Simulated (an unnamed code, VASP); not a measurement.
# SrPb2N2: VASP beside the unnamed code

Aim: how closely do two programs agree when they are given the same cell, functional and k mesh? The cell is taken from a series of runs on this material, whose earlier steps may have relaxed, scaled, displaced or heated it; both programs get it as it stands.

Program: the unnamed code. Level of theory: plane waves, with VASP 6.6.1 beside it; PBE. Results are calculated unless marked as measured.

**1. The structure**

The cell holds 5 atoms: 2 Pb, 1 Sr and 2 N. Its edges and angles: a = 3.674 Å, b = 3.620 Å, c = 20.830 Å, α = 90.0°, β = 90.0°, γ = 120.5°. It derives from SrPb2N2. As first built, before any earlier steps moved the atoms or strained the cell (in the runner's words): one layer cut from layered SrPb2N2 (space group P-3m1). Vacuum lies along c.

**2. The unnamed code: single point, PBE**

The unnamed code runs on its default PAW (the set named soft_2) files.

A single point takes one fixed geometry, so differences don't come from the geometry; what else differs is listed under the comparison.

input.yaml reads:

```yaml
crystal:
  lattice:
    - [3.673879198, 2.9e-09, 0.0]
    - [-1.8369396015, 3.1192869749, 0.0]
    - [0.0, 0.0, 20.83]
  atoms:
    - { symbol: Pb, position: [0.0, 0.0, 0.3600634226] }
    - { symbol: Pb, position: [0.3333333333, 0.6666666667, 0.6399365774] }
    - { symbol: Sr, position: [0.6666666667, 0.3333333333, 0.5] }
    - { symbol: "N", position: [0.0, 0.0, 0.5781350055] }
    - { symbol: "N", position: [0.3333333333, 0.6666666667, 0.4218649945] }
kpoints:
  mp_grid: { grid: [9, 9, 1] }
scf:
  occupations: { method: fixed }
hamiltonian:
  xc: pbe
  pseudopotentials: { kind: paw }
output:
  optics:
    e_range: [0, 15]
    de: 0.05
    sigma: 0.15
    nscf_kmesh: { grid: [12, 12, 1] }
    bands: { spectra_wanted_up_to: 15 }
```

The run is started by

```sh
dft run input.yaml --threads 4 --pin off --max-ram 8192MiB --backend cpu --events-out ev --progress --plain --runs-dir out
```

Numbers of over 12 decimals in the logs are rounded to 6 here.

The log of the run:

```text
Engine: dft, aarch64-unknown-linux-gnu
Pseudopotentials: kind: paw
Pseudopotential: Pb, paw, valence charge 14, recommended cutoff 420 eV (normal), Pb.paw
Pseudopotential: Sr, paw, valence charge 10, recommended cutoff 420 eV (normal), Sr.paw
Pseudopotential: N, paw, valence charge 5, recommended cutoff 420 eV (normal), N.paw
Functional definition: PBE
  parameter kappa = 0.804
  parameter beta = 0.066725
  exchange = pbe_x(kappa = kappa, mu = beta*pi^2/3)
  correlation = pbe_c(beta = beta)
Crystal: 5 atoms, lattice volume = 238.709 Å³
Basis set: ecut = 420 eV, 4641 PW (Γ)
Bands: 29, of which v1, the nominal top of the filled ones, is band 24 counted from 1 (23 counted from 0)
Symmetry: 4 space group operations
Space group: C2/m (ITA 12), of the structure as read, at distance tolerance 6.2e-5 Å
k-points: 25 of 81
Non-local potential: Pb, projectors of the file, l = 0: 2, l = 1: 2, l = 2: 2, l = 3: 2
Non-local potential: Sr, projectors of the file, l = 0: 3, l = 1: 2, l = 2: 2
Non-local potential: N, projectors of the file, l = 0: 2, l = 1: 2, l = 2: 1
PAW form: soft (Blöchl's): semilocal exchange-correlation on the pseudo side does not see the compensation charge
PAW one-centre angular grid: Pb, 590 points (default); XC on 64 Gauss nodes
PAW one-centre angular grid: Sr, 110 points (default); XC on 64 Gauss nodes
PAW one-centre angular grid: N, 110 points (default); XC on 64 Gauss nodes
Initial density: superposition of atomic densities (neutral atoms: chi_scale 0, normalization atom), corrected by the library's trained network
Initial wavefunctions: pseudopotential atomic-orbital guess
Functional: x = pbe(κ = 0.804, μ = 0.219515), c = pbe(β = 0.066725)
SCF iter   1: F=—  HF=-28125.491792 eV  |F-HF|=—  |Δ(HF+E_count)|=         —  Δρ=2.10e-3  dr2=6.53e-2  ethr=1.77e-3  ⟨swp⟩=5.2  Hψ=3383  notcnv=0  defer=75
preconditioner: auto → Resta (q_TF=auto, 2.088 Å⁻¹)  ε∞=2.3  [insulator: Δε(μ)=1.276 eV  Ē_g=14.561 eV  n_scr=38 (ndim 8)  ℏωp=16.3 eV  f_vac=0.534  ε∞_Penn≈2.3  vacuum switching on, ρ_ref=1.5e-2 e/Å³]
SCF iter   2: F=—  HF=-28125.488796 eV  |F-HF|=—  |Δ(HF+E_count)|=   3.00e-3  Δρ=2.54e-3  dr2=4.44e-2  ethr=1.36e-4  ⟨swp⟩=3.8  Hψ=1490  notcnv=0  defer=75
SCF iter   3: F=—  HF=-28125.484282 eV  |F-HF|=—  |Δ(HF+E_count)|=   4.51e-3  Δρ=9.81e-4  dr2=3.84e-3  ethr=9.25e-5  ⟨swp⟩=2.9  Hψ=910  notcnv=0  defer=75
SCF iter   4: F=—  HF=-28125.484241 eV  |F-HF|=—  |Δ(HF+E_count)|=   4.10e-5  Δρ=4.11e-4  dr2=2.39e-4  ethr=7.99e-6  ⟨swp⟩=2.6  Hψ=876  notcnv=0  defer=75
SCF iter   5: F=—  HF=-28125.484523 eV  |F-HF|=—  |Δ(HF+E_count)|=   2.82e-4  Δρ=8.39e-5  dr2=1.45e-5  ethr=4.97e-7  ⟨swp⟩=2.4  Hψ=996  notcnv=0  defer=75
SCF iter   6: F=—  HF=-28125.484539 eV  |F-HF|=—  |Δ(HF+E_count)|=   1.60e-5  Δρ=1.52e-5  dr2=5.64e-7  ethr=3.02e-8  ⟨swp⟩=2.4  Hψ=1321  notcnv=0  defer=75
SCF iter   7: F=—  HF=-28125.484645 eV  |F-HF|=—  |Δ(HF+E_count)|=   1.07e-4  Δρ=2.29e-6  dr2=1.55e-8  ethr=1.18e-9  ⟨swp⟩=2.3  Hψ=1331  notcnv=0  defer=69
SCF iter   8: F=—  HF=-28125.484645 eV  |F-HF|=—  |Δ(HF+E_count)|=   6.50e-9  Δρ=6.48e-7  dr2=8.12e-10  ethr=3.22e-11  ⟨swp⟩=2.0  Hψ=1276  notcnv=0  defer=68
SCF iter   9: F=—  HF=-28125.484645 eV  |F-HF|=—  |Δ(HF+E_count)|=  7.46e-10  Δρ=1.81e-7  dr2=6.02e-11  ethr=1.69e-12  ⟨swp⟩=2.0  Hψ=1290  notcnv=0  defer=68
SCF iter  10: F=-28125.484645 eV  HF=-28125.484645 eV  |F-HF|=7.28e-12  |Δ(HF+E_count)|=  1.09e-11  Δρ=5.37e-8  dr2=6.48e-12  ethr=1.00e-12  ⟨swp⟩=14.5  Hψ=4158  notcnv=0
SCF 1 converged in 10 iterations: F = -28125.484645 eV  dr2 = 6.48e-12
  greatest PAW one-centre occupation: 0.987 electrons in one spin orbital (limit 2), on the Sr atom at site 2 (counted from 0), in its partial waves of l = 0
NSCF: frozen V_eff on 43 k-points
NSCF: frozen V_eff on 1 k-points
[...]
output.optics: what the bands over the 86 summed would add to eps1, eps2 and the energy-loss function is held between a lower and an upper bound (8 Lanczos steps). eps1, eps2 and their loss function (loss_summed_bands) are given on every row as the summed bands alone make them. Along an axis, on a row where the two bounds hold the loss function to about 1 % of the greater of itself and 0.5 % of |1/eps|, its cell (loss_completed) is given, with the completed eps1 and eps2 that it is formed of (a cell that is left empty reads nan in the table and null in the record). The two bounds hold it so along every axis on all 301 rows up to 15.000 eV. [rest of the remark cut]
SCF converged after 10 iterations
Free energy (F): -28125.484645 eV
Harris-Foulkes:  -28125.484645 eV  (|F-HF|=7.28e-12)
Internal energy: -28125.484645 eV  (E = F + TS)
E sigma→0 (E₀):  -28125.484645 eV
Fermi energy:    1.573086 eV
--- Per-component energies (eV) ---
  E_band       = -497.407191
  E_kinetic    = 1077.961866
  E_local      = -25896.859892  (includes V_loc(G=0)·N_el)
  E_nonlocal   = 994.004718
  E_hartree    = 12327.161378
  E_xc         = -734.279890
  E_vxc        = -578.688060  (∫ρ·V_xc dr)
  E_paw        = -23759.873099  (= ΣΔE_a)
  E_vpaw       = -748.148921  (= ΣTr[D̂ρ^β])
  E_aug_tail   = 0.000271  (compensation charges beyond the density's cutoff)
  E_ewald      = 7866.400002
  E_smearing   = -0.000000  (= −TS)
  E_closure    = -0.000000  (closes the sum)
  Σ components = -28125.484645   (vs F -28125.484645, Δ=0.00e0)
--- Band table (eV; the first three rows and the last of 25) ---
  k-point 0: bands = [... 20 lower, 0.7069, 1.1593, 1.2173, 1.5684, 2.8192, 3.3740, 5.6396, 5.9935, ... 1 higher]
  k-point 1: bands = [... 20 lower, 0.5803, 0.8668, 1.0254, 1.5731, 3.4060, 3.6353, 5.8390, 6.1078, ... 1 higher]
  k-point 2: bands = [... 20 lower, 0.3913, 0.7470, 0.9097, 1.3310, 3.9825, 4.3809, 5.4271, 5.7836, ... 1 higher]
  k-point 24: bands = [... 20 lower, -0.5852, 0.0474, 0.9352, 0.9604, 4.3374, 4.3957, 5.6749, 5.8226, ... 1 higher]
```

Elapsed: 69 s, on 4 threads of Arm Neoverse V2, shared host; peak memory 1.6 GiB.

Reading the cycles: dr2 is the Hartree energy of the density residual (eV), the measure of convergence; HF is the Harris–Foulkes estimate of the energy, which meets the free energy F at convergence.

**3. VASP: single point, PBE**

The same cell, functional and mesh now go to VASP, with its own data sets.

Lines of VASP's logs that name or quote its potential files are left out.

INCAR reads:

```
SYSTEM = SrPb2N2
PREC = Accurate
ENCUT = 520
EDIFF = 1E-06
NELM = 120
ISMEAR = 0
SIGMA = 0.01
LREAL = .FALSE.
ALGO = Normal
GGA = PE
NBANDS = 30
LORBIT = 11
LWAVE = .FALSE.
LCHARG = .FALSE.
ISIF = 2
LASPH = .TRUE.
GGA_COMPAT = .FALSE.
EFERMI = MIDGAP
KPAR = 2
```

POSCAR reads:

```
SrPb2N2
1.0
    3.6738791980      0.0000000029      0.0000000000
   -1.8369396015      3.1192869749      0.0000000000
    0.0000000000      0.0000000000     20.8300000000
Pb Sr N
2 1 2
Direct
    0.0000000000      0.0000000000      0.3600634226
    0.3333333333      0.6666666667      0.6399365774
    0.6666666667      0.3333333333      0.5000000000
    0.0000000000      0.0000000000      0.5781350055
    0.3333333333      0.6666666667      0.4218649945
```

KPOINTS reads:

```
Automatic mesh
0
Gamma
9 9 1
0 0 0
```

PAW data sets: Pb_d, Sr_sv and N (PBE family, release 64).

The run is started by

```sh
mpirun -np 2 vasp_std
```

The log of the run:

```text
[banner, memory and clock lines left out]
running    2 mpi-ranks, on    1 nodes
 distrk:  each k-point on    1 cores,    2 groups
 distr:  one band on    1 cores,    1 groups

 POSCAR found type information on POSCAR PbSrN
 POSCAR found :  3 types and       5 ions
 LDA part: xc-table for (Slater+PW92), standard interpolation
 POSCAR, INCAR and KPOINTS ok, starting setup
 FFT: planning ... GRIDC
 FFT: planning ... GRID_SOFT
 FFT: planning ... GRID
 WAVECAR not read
 entering main loop
       N       E                     dE             d eps       ncg     rms          rms(c)
DAV:   1     0.522734805732E+03    0.52273E+03   -0.22071E+04  1580   0.145E+03
DAV:   2     0.425323710694E+02   -0.48020E+03   -0.45851E+03  1712   0.403E+02
DAV:   3    -0.297451330057E+02   -0.72278E+02   -0.70341E+02  2466   0.174E+02
DAV:   4    -0.330683887741E+02   -0.33233E+01   -0.33044E+01  1872   0.411E+01
DAV:   5    -0.333376663420E+02   -0.26928E+00   -0.26913E+00  2842   0.968E+00    0.241E+01
DAV:   6    -0.266179208565E+02    0.67197E+01   -0.37412E+01  2718   0.556E+01    0.183E+01
DAV:   7    -0.260463423473E+02    0.57158E+00   -0.75190E+00  1914   0.149E+01    0.105E+01
DAV:   8    -0.259658135195E+02    0.80529E-01   -0.19698E+00  2138   0.110E+01    0.277E+00
DAV:   9    -0.259330046860E+02    0.32809E-01   -0.23966E-01  1884   0.311E+00    0.124E+00
DAV:  10    -0.259349595859E+02   -0.19549E-02   -0.19343E-02  1964   0.842E-01    0.105E+00
DAV:  11    -0.259331273349E+02    0.18323E-02   -0.76487E-03  2410   0.113E+00    0.829E-01
DAV:  12    -0.259310315547E+02    0.20958E-02   -0.77045E-03  2154   0.548E-01    0.875E-01
DAV:  13    -0.259326047396E+02   -0.15732E-02   -0.14752E-03  2374   0.390E-01    0.703E-01
DAV:  14    -0.259323722828E+02    0.23246E-03   -0.99171E-04  2284   0.356E-01    0.693E-01
[...]
DAV:  23    -0.259330519712E+02    0.30598E-04   -0.18501E-06  1338   0.810E-03    0.651E-01
DAV:  24    -0.259330183646E+02    0.33607E-04   -0.27100E-06  1550   0.883E-03    0.640E-01
DAV:  25    -0.259329142039E+02    0.10416E-03   -0.17449E-05  2462   0.252E-02    0.598E-01
DAV:  26    -0.259327839354E+02    0.13027E-03   -0.29296E-05  2212   0.298E-02    0.547E-01
DAV:  27    -0.259324982839E+02    0.28565E-03   -0.19099E-04  2528   0.823E-02    0.397E-01
DAV:  28    -0.259322460768E+02    0.25221E-03   -0.46448E-04  2456   0.125E-01    0.178E-01
DAV:  29    -0.259322016149E+02    0.44462E-04   -0.13156E-04  2572   0.632E-02    0.823E-02
DAV:  30    -0.259322009903E+02    0.62459E-06   -0.37657E-06  1776   0.135E-02
   1 F= -.25932201E+02 E0= -.25932201E+02  d E =0.000000E+00
```

OUTCAR, selected parts (step 3):

```text
ion  position               nearest neighbor table
   1  0.000  0.000  0.360-   5 2.45   5 2.47   5 2.47   3 3.58   3 3.60   3 3.60
   2  0.333  0.667  0.640-   4 2.45   4 2.47   4 2.47   3 3.58   3 3.60   3 3.60
   3  0.667  0.333  0.500-   5 2.64   4 2.64   5 2.67   4 2.67   4 2.67   5 2.67   2 3.58   1 3.58
                             2 3.60   1 3.60   1 3.60   2 3.60
   4  0.000  0.000  0.578-   2 2.45   2 2.47   2 2.47   3 2.64   3 2.67   3 2.67
   5  0.333  0.667  0.422-   1 2.45   1 2.47   1 2.47   3 2.64   3 2.67   3 2.67

  LATTYP: Found a base centered orthorhombic cell.
 ALAT       =     3.6738791980
 B/A-ratio  =     1.6980890270
 C/A-ratio  =     5.6697563740

 Subroutine GETGRP returns: Found  4 space group operations
 (whereof  2 operations were pure point group operations)

The static configuration has the point symmetry C_1h.
 The point group associated with its full space group is C_2h.

 Found     25 irreducible k-points:

   k-points           NKPTS =     25   k-points in BZ     NKDIM =     25   number of bands    NBANDS=     30

   dimension x,y,z NGX =    28 NGY =   28 NGZ =  160
   dimension x,y,z NGXF=    56 NGYF=   56 NGZF=  320

   ENCUT  =  520.0 eV  38.22 Ry    6.18 a.u.   6.83  6.73 38.73*2*pi/ulx,y,z

   NELECT =      48.0000    total number of electrons

 k-points in reciprocal lattice and weights: Automatic mesh
   0.00000000  0.00000000  0.00000000       0.012
   0.11111111  0.00000000  0.00000000       0.049
   0.22222222  0.00000000  0.00000000       0.049
   0.33333333  0.00000000  0.00000000       0.049
   0.44444444  0.00000000  0.00000000       0.049
   0.00000000  0.11111111  0.00000000       0.025
   0.11111111  0.11111111  0.00000000       0.049
   0.22222222  0.11111111  0.00000000       0.049
   0.33333333  0.11111111  0.00000000       0.049
[...]
-0.00000000  0.44444444  0.00000000       0.025
   0.11111111  0.44444444  0.00000000       0.025

 average (electrostatic) potential at core
       1 -96.8001       2 -96.8001       3 -39.6587       4 -67.6572       5 -67.6572

 E-fermi :   0.2825

 k-point     1 :       0.0000    0.0000    0.0000
  band No.  band energies     occupation
    ...
     20      -1.2834      2.00000
     21      -1.2128      2.00000
     22      -0.7488      2.00000
     23      -0.6906      2.00000
     24      -0.3346      2.00000
     25       0.8969      0.00000
     26       1.4494      0.00000
     27       3.6973      0.00000
     28       4.0510      0.00000
     29       4.3876      0.00000
    ...

 k-point     2 :       0.1111    0.0000    0.0000
  band No.  band energies     occupation
    ...
     20      -1.5536      2.00000
     21      -1.2808      2.00000
     22      -1.0697      2.00000
     23      -0.8259      2.00000
     24      -0.3420      2.00000
     25       1.5023      0.00000
     26       1.7066      0.00000
     27       3.8961      0.00000
     28       4.1645      0.00000
     29       4.4181      0.00000
    ...

 k-point     3 :       0.2222    0.0000    0.0000
  band No.  band energies     occupation
    ...
     20      -2.0060      2.00000
     21      -1.4498      2.00000
     22      -1.0832      2.00000
     23      -1.0170      2.00000
     24      -0.5947      2.00000
     25       2.1290      0.00000
     26       2.5003      0.00000
     27       3.4159      0.00000
     28       3.7312      0.00000
     29       4.3134      0.00000
    ...

  Total       -1.5463467     -0.4624759     -0.3354324     -0.0000000     -0.0633861      0.0000000
  in kB      -10.3788197     -3.1040607     -2.2513659     -0.0000000     -0.4254372      0.0000000
  external PRESSURE =      -5.2447488 kB  Pullay stress =       0.0000000 kB

  energy-cutoff  :      520.00
  volume of cell :      238.71
      direct lattice vectors                 reciprocal lattice vectors
     3.673879198  0.000000003  0.000000000     0.272191857  0.160293043  0.000000000
    -1.836939601  3.119286975  0.000000000    -0.000000000  0.320586085  0.000000000
     0.000000000  0.000000000 20.830000000     0.000000000  0.000000000  0.048007681

 POSITION                                       TOTAL-FORCE (eV/Angst)
 -----------------------------------------------------------------------------------
      0.00000      0.00000      7.50012        -0.000000      0.029806      0.080218
     -0.00000      2.07952     13.32988         0.000000     -0.029806     -0.080218
      1.83694      1.03976     10.41500         0.000000      0.000000      0.000000
      0.00000      0.00000     12.04255        -0.000000      0.034348      0.058282
     -0.00000      2.07952      8.78745         0.000000     -0.034348     -0.058282
 -----------------------------------------------------------------------------------
    total drift:                                0.000000      0.000012      0.000010

  FREE ENERGIE OF THE ION-ELECTRON SYSTEM (eV)
  ---------------------------------------------------
  free  energy   TOTEN  =       -25.9322009903 eV

  energy  without entropy=      -25.9322009903  energy(sigma->0) =      -25.93220099

 total charge
# of ion       s       p       d       tot
------------------------------------------
    1        1.384   0.710   9.838  11.932
    2        1.384   0.710   9.838  11.932
    3        2.020   5.796   0.276   8.092
    4        1.272   2.282   0.000   3.554
    5        1.272   2.282   0.000   3.554
--------------------------------------------------
tot          7.333  11.781  19.952  39.065

[... 3 further parts left out ...]
```

**4. Side by side**

Known differences besides the potentials themselves: fixed occupations in the unnamed code, narrow Gaussian smearing in VASP; the cutoff is 420 eV in the unnamed code and 520 eV in VASP. Total energies have different zeros and are not compared.

Both answers:

```csv
quantity,unnamed code,VASP,difference
gap on the k mesh (eV),1.246,1.229,+0.017
```

A gap on the mesh is an upper bound, since the band edges may lie between its points; neither run holds spin-orbit coupling, which can move the band edges of a compound of Pb. VASP's last cycles still show a density residual of 8e-03, so its state may not be settled. Where the cell holds vacuum, a pressure given here is an average over it and none of the material.

**5. Outcome**

| Quantity | Value |
| --- | --- |
| difference in gap on the k mesh (single point, PBE) | 0.017 eV |

**Reading.** The difference in gap on the k mesh is 0.017 eV (single point, PBE), within the 0.08 eV picked in this series as the mark of a large difference. How closely two codes agree says nothing of how well the functional describes the real material.

[Lines on the potential files, build, host, timing and source positions are cut from VASP's logs without a mark.]

[Logs are printed without paths, hosts, clocks, repeated set-up lines and the standing remarks that a program may print on its own settings, such as how far it seeks lower states.]

[Hosts, paths, dates, database ids (printed as entryN), source tags and the programs' standing remarks are cut or masked in the printed files.]

[VASP runs that did not converge can be left out without a line of their own.]
